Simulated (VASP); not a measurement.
# TeAs (Fm-3m) in VASP: further runs

Runs on TeAs. Level: PBEsol+D3(BJ). Tasks: single point.

Program: VASP 6.6.1. These are calculated values, not measurements. Logs are shortened: lines on timing, memory, paths and dates and some standing lists are left out, and cuts for length are marked.

### 1 The crystal as given

It takes space group Fm-3m (No. 225, cubic). Conventional cell: a = 5.935 Å, b = 5.935 Å, c = 5.935 Å, α = 90.00°, β = 90.00°, γ = 90.00°. Te (site symmetry m-3m) has 6 As at 2.97 Å as nearest neighbours. Around As (site symmetry m-3m) lie 6 Te at 2.97 Å.

The cell comes from a database or a generator and needn't be the stable form of this composition.

### 2 Single point, PBEsol+D3(BJ)

Input file INCAR:

```
ALGO = Normal ; EDIFF = 1E-6
ENCUT = 520 ; GGA = PS
ISIF = 2 ; ISMEAR = 0
IVDW = 12 ; LASPH = True
LCHARG = False ; LREAL = False
LWAVE = False ; NBANDS = 12
NELM = 100 ; PREC = Accurate
SIGMA = 0.15
```

Input file KPOINTS:

```
k-points
0
Gamma
  14 14 14
```

Input file POSCAR:

```
TeAs
1.0
    0.0000000000      2.9676670000      2.9676670000
    2.9676670000      0.0000000000      2.9676670000
    2.9676670000      2.9676670000      0.0000000000
Te As
1 1
Direct
    0.5000000000      0.5000000000      0.5000000000
    0.0000000000      0.0000000000      0.0000000000
```

Potentials or basis: VASP PAW PBE potentials, release 64 (Te, As).

The run is started by

```sh
$ cat potpaw_PBE.64/Te/POTCAR potpaw_PBE.64/As/POTCAR > POTCAR
$ mpirun -np 1 vasp_std > vasp.out
```

OUTCAR:

```text
EDIFF = 1E-6
   ENCUT = 520
   GGA = PS
   ISIF = 2
   ISMEAR = 0
   IVDW = 12
   LASPH = True
   LREAL = False
   NELM = 100
   PREC = Accurate
 IVDW          = 12

 ion  position               nearest neighbor table
   1  0.500  0.500  0.500-   2 2.97   2 2.97   2 2.97   2 2.97   2 2.97   2 2.97
   2  0.000  0.000  0.000-   1 2.97   1 2.97   1 2.97   1 2.97   1 2.97   1 2.97

  LATTYP: Found a face centered cubic cell.
 ALAT       =     5.9353340000

  Lattice vectors:

 A1 = (   0.0000000000,   2.9676670000,   2.9676670000)
 A2 = (   2.9676670000,   0.0000000000,   2.9676670000)
 A3 = (   2.9676670000,   2.9676670000,   0.0000000000)

Analysis of symmetry for initial positions (statically):
=====================================================================
 Subroutine PRICEL returns:
 Original cell was already a primitive cell.

 Routine SETGRP: Setting up the symmetry group for a
 face centered cubic supercell.

 Subroutine GETGRP returns: Found 48 space group operations
 (whereof 48 operations were pure point group operations)
 out of a pool of 48 trial point group operations.

The static configuration has the point symmetry O_h .

Analysis of symmetry for dynamics (positions and initial velocities):
=====================================================================
 Subroutine PRICEL returns:
 Original cell was already a primitive cell.

 Routine SETGRP: Setting up the symmetry group for a
 face centered cubic supercell.

 Subroutine GETGRP returns: Found 48 space group operations
 (whereof 48 operations were pure point group operations)
 out of a pool of 48 trial point group operations.

The dynamic configuration has the point symmetry O_h .

 Subroutine INISYM returns: Found 48 space group operations
 (whereof 48 operations are pure point group operations),
 and found     1 'primitive' translations

----------------------------------------------------------------------------------------

                                     Primitive cell

  volume of cell :      52.2728

  direct lattice vectors                    reciprocal lattice vectors
     0.000000000  2.967667000  2.967667000    -0.168482515  0.168482515  0.168482515
     2.967667000  0.000000000  2.967667000     0.168482515 -0.168482515  0.168482515
     2.967667000  2.967667000  0.000000000     0.168482515  0.168482515 -0.168482515

  length of vectors
     4.196914920  4.196914920  4.196914920     0.291820276  0.291820276  0.291820276

  position of ions in fractional coordinates (direct lattice)
     0.500000000  0.500000000  0.500000000
     0.000000000  0.000000000  0.000000000

  ion indices of the primitive-cell ions
   primitive index   ion index
                 1           1
                 2           2

----------------------------------------------------------------------------------------

 KPOINTS: k-points

Automatic generation of k-mesh.
 Grid dimensions read from file:
 generate k-points for:   14   14   14

 Generating k-lattice:

  Cartesian coordinates                     Fractional coordinates (reciprocal lattice)
    -0.012034465  0.012034465  0.012034465     0.071428571  0.000000000  0.000000000
     0.012034465 -0.012034465  0.012034465     0.000000000  0.071428571  0.000000000
     0.012034465  0.012034465 -0.012034465     0.000000000  0.000000000  0.071428571

  Length of vectors
     0.020844305  0.020844305  0.020844305

  Shift w.r.t. Gamma in fractional coordinates (k-lattice)
     0.000000000  0.000000000  0.000000000

 Subroutine IBZKPT returns following result:
 ===========================================

 Found    104 irreducible k-points:

 Following reciprocal coordinates:
            Coordinates               Weight
  0.000000  0.000000  0.000000      1.000000
  0.071429  0.000000  0.000000      8.000000
  0.142857  0.000000  0.000000      8.000000
  0.214286  0.000000  0.000000      8.000000
  0.285714  0.000000  0.000000      8.000000
  0.357143  0.000000  0.000000      8.000000
[... 16 lines left out ...]
  0.214286  0.142857  0.000000     24.000000
  0.285714  0.142857  0.000000     24.000000
 [... further k-points ...]
   k-points           NKPTS =    104   k-points in BZ     NKDIM =    104   number of bands    NBANDS=     12
   number of dos      NEDOS =    301   number of ions     NIONS =      2
   total plane-waves  NPLWV =  32768
   dimension x,y,z NGX =    32 NGY =   32 NGZ =   32
   dimension x,y,z NGXF=    64 NGYF=   64 NGZF=   64
   ions per type =               1   1
   NGX,Y,Z   is equivalent  to a cutoff of  12.68, 12.68, 12.68 a.u.
   NGXF,Y,Z  is equivalent  to a cutoff of  25.35, 25.35, 25.35 a.u.
 SYSTEM =  unknown system
   PREC   = accura    normal or accurate (medium, high low for compatibility)
   ISTART =      0    job   : 0-new  1-cont  2-samecut
   ICHARG =      2    charge: 1-file 2-atom 10-const
   ISPIN  =      1    spin polarized calculation?
   LNONCOLLINEAR =      F non collinear calculations
   LSORBIT =      F    spin-orbit coupling
   LASPH  =      T    aspherical Exc in radial PAW
   ENCUT  =  520.0 eV  38.22 Ry    6.18 a.u.   7.80  7.80  7.80*2*pi/ulx,y,z
   NELM   =    100;   NELMIN=  2; NELMDL= -5     # of ELM steps
   EDIFF  = 0.1E-05   stopping-criterion for ELM
   LREAL  =      F    real-space projection
   EDIFFG = 0.1E-04   stopping-criterion for IOM
   NSW    =      0    number of steps for IOM
   IBRION =     -1    ionic relax: 0-MD 1-quasi-New 2-CG
   NFREE  =      0    steps in history (QN), initial steepest desc. (CG)
   ISIF   =      2    stress and relaxation
   ISYM   =      2    0-nonsym 1-usesym 2-fastsym
   POTIM  = 0.5000    time-step for ionic-motion
   TEBEG  =    0.0;   TEEND  =   0.0 temperature during run
   PSTRESS=    0.0 pullay stress
   NELECT =      11.0000    total number of electrons
   NUPDOWN=      -1.0000    fix difference up-down
   EMIN   =  10.00;   EMAX   =-10.00  energy-range for DOS
   EFERMI =   0.00;   METHOD = LEGACY
   ISMEAR =     0;   SIGMA  =   0.15  broadening in eV -4-tet -1-fermi 0-gaus
   EFERMI_NEDOS =   21; number of points for ismear=-14 and -15
   IALGO  =     38    algorithm
   IMIX   =      4    mixing-type and parameters
     AMIX     =   0.40;   BMIX     =  1.00
     AMIX_MAG =   1.60;   BMIX_MAG =  1.00
  volume/ion in A,a.u.               =      26.14       176.38
  Fermi-wavevector in a.u.,A,eV,Ry     =   0.973749  1.840120 12.900881  0.948188
  Thomas-Fermi vector in A             =   2.104154
   LORBIT       =      0    0 simple, 1 ext, 2 COOP (PROOUT), +10 PAW based schemes
   GGA     = PS    functional components
   LHFCALC =     F    Hartree Fock is set to
   AEXX    =    0.0000 exact exchange contribution
   IVDW    =    12    specifies the selected vdW correction
   LEPSILON=     F    determine dielectric tensor
   LRPA    =     F    only Hartree local field effects (RPA)
 non-spin polarized calculation
 Gauss-broadening in eV      SIGMA  =   0.15
  energy-cutoff  :      520.00
  volume of cell :       52.27
 maximum number of plane-waves:      1423
   NGX = 15   NGY = 15   NGZ = 15

 number of electron      11.0000000 magnetization

 Free energy of the ion-electron system (eV)
  ---------------------------------------------------
  ext. energy  EPLUGINS =         0.00000000
  ---------------------------------------------------
  free energy    TOTEN  =        -8.48484417 eV

  energy without entropy =       -8.47417803  energy(sigma->0) =       -8.47951110

 E-fermi :   6.2339     XC(G=0):  -9.9184

 val. band max:        6.1931124260   @ k =   0.4286   0.0714   0.0000
 cond. band min:       6.2512467447   @ k =  -0.2143   0.0714   0.0000
 fundamental gap:      0.0581343187
 Fermi energy:         6.2338782515

 k-point     1 :       0.0000    0.0000    0.0000
  band No.  band energies     occupation
      1      -7.9442      2.00000
      2      -0.7663      2.00000
      3       3.7078      2.00000
      4       3.7078      2.00000
      5       3.7078      2.00000
      6       8.5891      0.00000
      7       8.5891      0.00000
      8       8.5891      0.00000
      9      11.1917      0.00000
     10      11.1917      0.00000
     11      11.1917      0.00000
     12      13.2563      0.00000

 k-point     2 :       0.0714    0.0000    0.0000
  band No.  band energies     occupation
      1      -7.8885      2.00000
      2      -0.9553      2.00000
      3       3.7194      2.00000
      4       3.7194      2.00000
      5       3.7960      2.00000
      6       8.3510      0.00000
      7       8.3510      0.00000
      8       8.3954      0.00000
      9      11.1369      0.00000
     10      11.3048      0.00000
     11      11.3048      0.00000
     12      13.5965      0.00000

 k-point     3 :       0.1429    0.0000    0.0000
  band No.  band energies     occupation
      1      -7.7219      2.00000
      2      -1.4588      2.00000
      3       3.7582      2.00000
      4       3.7582      2.00000
      5       4.0057      2.00000
      6       7.7866      0.00000
      7       7.7866      0.00000
      8       7.9212      0.00000
      9      11.1286      0.00000
     10      11.6395      0.00000
     11      11.6395      0.00000
     12      14.4660      0.00000
[... 286 lines left out ...]
 k-point    23 :       0.2143    0.1429    0.0000
  band No.  band energies     occupation
      1      -7.4526      2.00000
      2      -1.9329      2.00000
      3       3.0852      2.00000
      4       3.1180      2.00000
      5       5.0167      2.00000
      6       5.8542      1.99966
      7       8.7346      0.00000
      8       8.7710      0.00000
      9      10.0407      0.00000
     10      12.8293      0.00000
     11      12.8943      0.00000
     12      13.9904      0.00000

 k-point    24 :       0.2857    0.1429    0.0000
  band No.  band energies     occupation
      1      -7.1496      2.00000
      2      -2.5207      2.00000
      3       3.0116      2.00000
      4       3.1162      2.00000
      5       4.2952      2.00000
      6       6.3288      0.37060
      7       8.2895      0.00000
      8       8.4060      0.00000
      9      10.1856      0.00000
     10      13.4471      0.00000
     11      13.6551      0.00000
     12      14.9736      0.00000

 [... further k-points ...]

------------------------ aborting loop because EDIFF is reached ----------------------------------------

 Edisp (eV)   -0.81630

 E8    (eV) :    -0.5414

  FORCE on cell =-STRESS in cart. coord.  units (eV):
  Direction    XX          YY          ZZ          XY          YZ          ZX
  --------------------------------------------------------------------------------------
  -------------------------------------------------------------------------------------
  Total      -1.75481    -1.75481    -1.75481    -0.00000     0.00000    -0.00000
  in kB     -53.78564   -53.78564   -53.78564    -0.00000     0.00000    -0.00000
  external pressure =      -53.79 kB  Pullay stress =        0.00 kB

 VOLUME and BASIS-vectors are now :
 -----------------------------------------------------------------------------
  energy-cutoff  :      520.00
  volume of cell :       52.27
      direct lattice vectors                 reciprocal lattice vectors
     0.000000000  2.967667000  2.967667000    -0.168482515  0.168482515  0.168482515
     2.967667000  0.000000000  2.967667000     0.168482515 -0.168482515  0.168482515
     2.967667000  2.967667000  0.000000000     0.168482515  0.168482515 -0.168482515

 POSITION                                       TOTAL-FORCE (eV/Angst)
 -----------------------------------------------------------------------------------
      2.96767      2.96767      2.96767         0.000000      0.000000     -0.000000
      0.00000      0.00000      0.00000        -0.000000      0.000000      0.000000
 -----------------------------------------------------------------------------------
    total drift:                                0.000000     -0.000000     -0.000000

  FREE ENERGIE OF THE ION-ELECTRON SYSTEM (eV)
  ---------------------------------------------------
  free  energy   TOTEN  =        -9.3011491605 eV

  energy  without entropy=       -9.2904830229  energy(sigma->0) =       -9.29581609
```

Wall time 15 s (1 thread of Intel Xeon 6975P-C (Granite Rapids), shared host); peak memory 0.22 GiB.

What came out:

- Free energy: -9.3011 eV
- Pressure: -5.4 GPa
- Band gap on the k mesh: none (metal or under the smearing width)
- Dispersion energy per atom: -0.408 eV

Levels at points of the mesh, in eV from the Fermi level:
```
           k point  band 1  band 2  band 3  band 4  band 5  band 6  band 7  band 8  band 9  band 10
(0.00, 0.00, 0.00)  -14.18   -7.00   -2.53   -2.53   -2.53    2.36    2.36    2.36    4.96     4.96
(0.50, 0.00, 0.00)  -11.83  -11.25   -1.65   -1.65   -1.28   -1.18   -1.18   -0.53    8.35     8.75
(0.50, 0.50, 0.00)  -11.92   -9.47   -6.42   -4.38   -4.38    2.15    4.09    4.09    5.72     9.21
```

Caveat: the PAW data sets were made with another functional, which shifts forces and pressure a little; pairwise dispersion overbinds metals, which lowers pressure and volume. The run has no spin-orbit coupling, so splittings on Te are missing.

### 3 Single point, PBEsol+D3(BJ)

Input file INCAR:

```
SYSTEM = TeAs
  PREC = Accurate
  ENCUT = 520
  EDIFF = 1E-7
  ISMEAR = 0
  SIGMA = 0.15
  LREAL = .False.
  LASPH = .True.
  NELM = 60
  ALGO = Normal
  ISIF = 2
  LWAVE = .False.
  LCHARG = .False.
  GGA = PS
  IVDW = 12
  NBANDS = 12
```

Input file KPOINTS:

```
regular mesh
0
Gamma
  16 16 16
  0 0 0
```

POSCAR is that of step 2.

Potentials or basis: VASP PAW PBE potentials, release 64 (Te, As).

The run is started by

```sh
$ cat potpaw_PBE.64/Te/POTCAR potpaw_PBE.64/As/POTCAR > POTCAR
$ mpirun -np 1 vasp_std > vasp.out
```

OUTCAR:

```text
SYSTEM = TeAs
   PREC = Accurate
   ENCUT = 520
   EDIFF = 1E-7
   ISMEAR = 0
   LREAL = .False.
   LASPH = .True.
   NELM = 60
   ISIF = 2
   GGA = PS
   IVDW = 12
 IVDW          = 12

 ion  position               nearest neighbor table
   1  0.500  0.500  0.500-   2 2.97   2 2.97   2 2.97   2 2.97   2 2.97   2 2.97
   2  0.000  0.000  0.000-   1 2.97   1 2.97   1 2.97   1 2.97   1 2.97   1 2.97

  LATTYP: Found a face centered cubic cell.
 ALAT       =     5.9353340000

  Lattice vectors:

 A1 = (   0.0000000000,   2.9676670000,   2.9676670000)
 A2 = (   2.9676670000,   0.0000000000,   2.9676670000)
 A3 = (   2.9676670000,   2.9676670000,   0.0000000000)

Analysis of symmetry for initial positions (statically):
=====================================================================
 Subroutine PRICEL returns:
 Original cell was already a primitive cell.

 Routine SETGRP: Setting up the symmetry group for a
 face centered cubic supercell.

 Subroutine GETGRP returns: Found 48 space group operations
 (whereof 48 operations were pure point group operations)
 out of a pool of 48 trial point group operations.

The static configuration has the point symmetry O_h .

Analysis of symmetry for dynamics (positions and initial velocities):
[... 180 lines left out ...]
     12      13.2567      0.00000
[... 331 lines left out ...]
 k-point    24 :      -0.0625    0.0625    0.0000
  band No.  band energies     occupation
      1      -7.8299      2.00000
      2      -1.1319      2.00000
      3       3.5034      2.00000
      4       3.8478      2.00000
      5       3.9904      2.00000
      6       7.8940      0.00000
      7       7.9658      0.00000
      8       8.6911      0.00000
      9      11.0131      0.00000
     10      11.3121      0.00000
     11      11.6399      0.00000
     12      13.5205      0.00000

 [... further k-points ...]

------------------------ aborting loop because EDIFF is reached ----------------------------------------

 Edisp (eV)   -0.81630

 E8    (eV) :    -0.5414

  FORCE on cell =-STRESS in cart. coord.  units (eV):
  Direction    XX          YY          ZZ          XY          YZ          ZX
  --------------------------------------------------------------------------------------
  -------------------------------------------------------------------------------------
  Total      -1.74759    -1.74759    -1.74759     0.00000     0.00000    -0.00000
  in kB     -53.56407   -53.56407   -53.56407     0.00000     0.00000    -0.00000
  external pressure =      -53.56 kB  Pullay stress =        0.00 kB

 VOLUME and BASIS-vectors are now :
 -----------------------------------------------------------------------------
  energy-cutoff  :      520.00
  volume of cell :       52.27
      direct lattice vectors                 reciprocal lattice vectors
     0.000000000  2.967667000  2.967667000    -0.168482515  0.168482515  0.168482515
     2.967667000  0.000000000  2.967667000     0.168482515 -0.168482515  0.168482515
     2.967667000  2.967667000  0.000000000     0.168482515  0.168482515 -0.168482515

 POSITION                                       TOTAL-FORCE (eV/Angst)
 -----------------------------------------------------------------------------------
      2.96767      2.96767      2.96767         0.000000      0.000000      0.000000
      0.00000      0.00000      0.00000        -0.000000      0.000000     -0.000000
 -----------------------------------------------------------------------------------
    total drift:                                0.000000     -0.000000     -0.000000

  FREE ENERGIE OF THE ION-ELECTRON SYSTEM (eV)
  ---------------------------------------------------
  free  energy   TOTEN  =        -9.3019097192 eV

  energy  without entropy=       -9.2907482522  energy(sigma->0) =       -9.29632899
```

OSZICAR:

```text
N       E                     dE             d eps       ncg     rms          rms(c)
DAV:   1     0.284076262057E+02    0.28408E+02   -0.42010E+03  3480   0.723E+02
DAV:   2    -0.685682691698E+01   -0.35264E+02   -0.33523E+02  4764   0.112E+02
DAV:   3    -0.848809695643E+01   -0.16313E+01   -0.16164E+01  4368   0.238E+01
DAV:   4    -0.850359276271E+01   -0.15496E-01   -0.15492E-01  4112   0.285E+00
DAV:   5    -0.850384670262E+01   -0.25394E-03   -0.25394E-03  4292   0.380E-01    0.784E+00
DAV:   6    -0.848584093657E+01    0.18006E-01   -0.76261E-02  3916   0.979E-01    0.471E+00
DAV:   7    -0.848591142857E+01   -0.70492E-04   -0.16678E-02  4276   0.620E-01    0.998E-01
DAV:   8    -0.848560522417E+01    0.30620E-03   -0.29697E-03  3896   0.243E-01    0.187E-01
DAV:   9    -0.848560558047E+01   -0.35631E-06   -0.22270E-04  4324   0.958E-02    0.531E-02
DAV:  10    -0.848560477785E+01    0.80262E-06   -0.66568E-06  4148   0.164E-02    0.140E-02
DAV:  11    -0.848560462495E+01    0.15289E-06   -0.30771E-06  4192   0.742E-03    0.108E-02
DAV:  12    -0.848560472495E+01   -0.99993E-07   -0.56859E-07  4000   0.395E-03
   1 F= -.93019097E+01 E0= -.92963290E+01  d E =-.111615E-01
```

Wall time 57 s (1 thread of AMD EPYC 7R13 (Zen 3), shared host); peak memory 0.23 GiB.

What came out:

```yaml
Free_energy: -9.3019 eV
Pressure: -5.4 GPa
Band_gap_on_the_k_mesh: none (metal or under the smearing width)
Dispersion_energy_per_atom: -0.408 eV
```

Caveat: the PAW data sets were made with another functional, which shifts forces and pressure a little; pairwise dispersion overbinds metals, which lowers pressure and volume. The run has no spin-orbit coupling, so splittings on Te are missing.
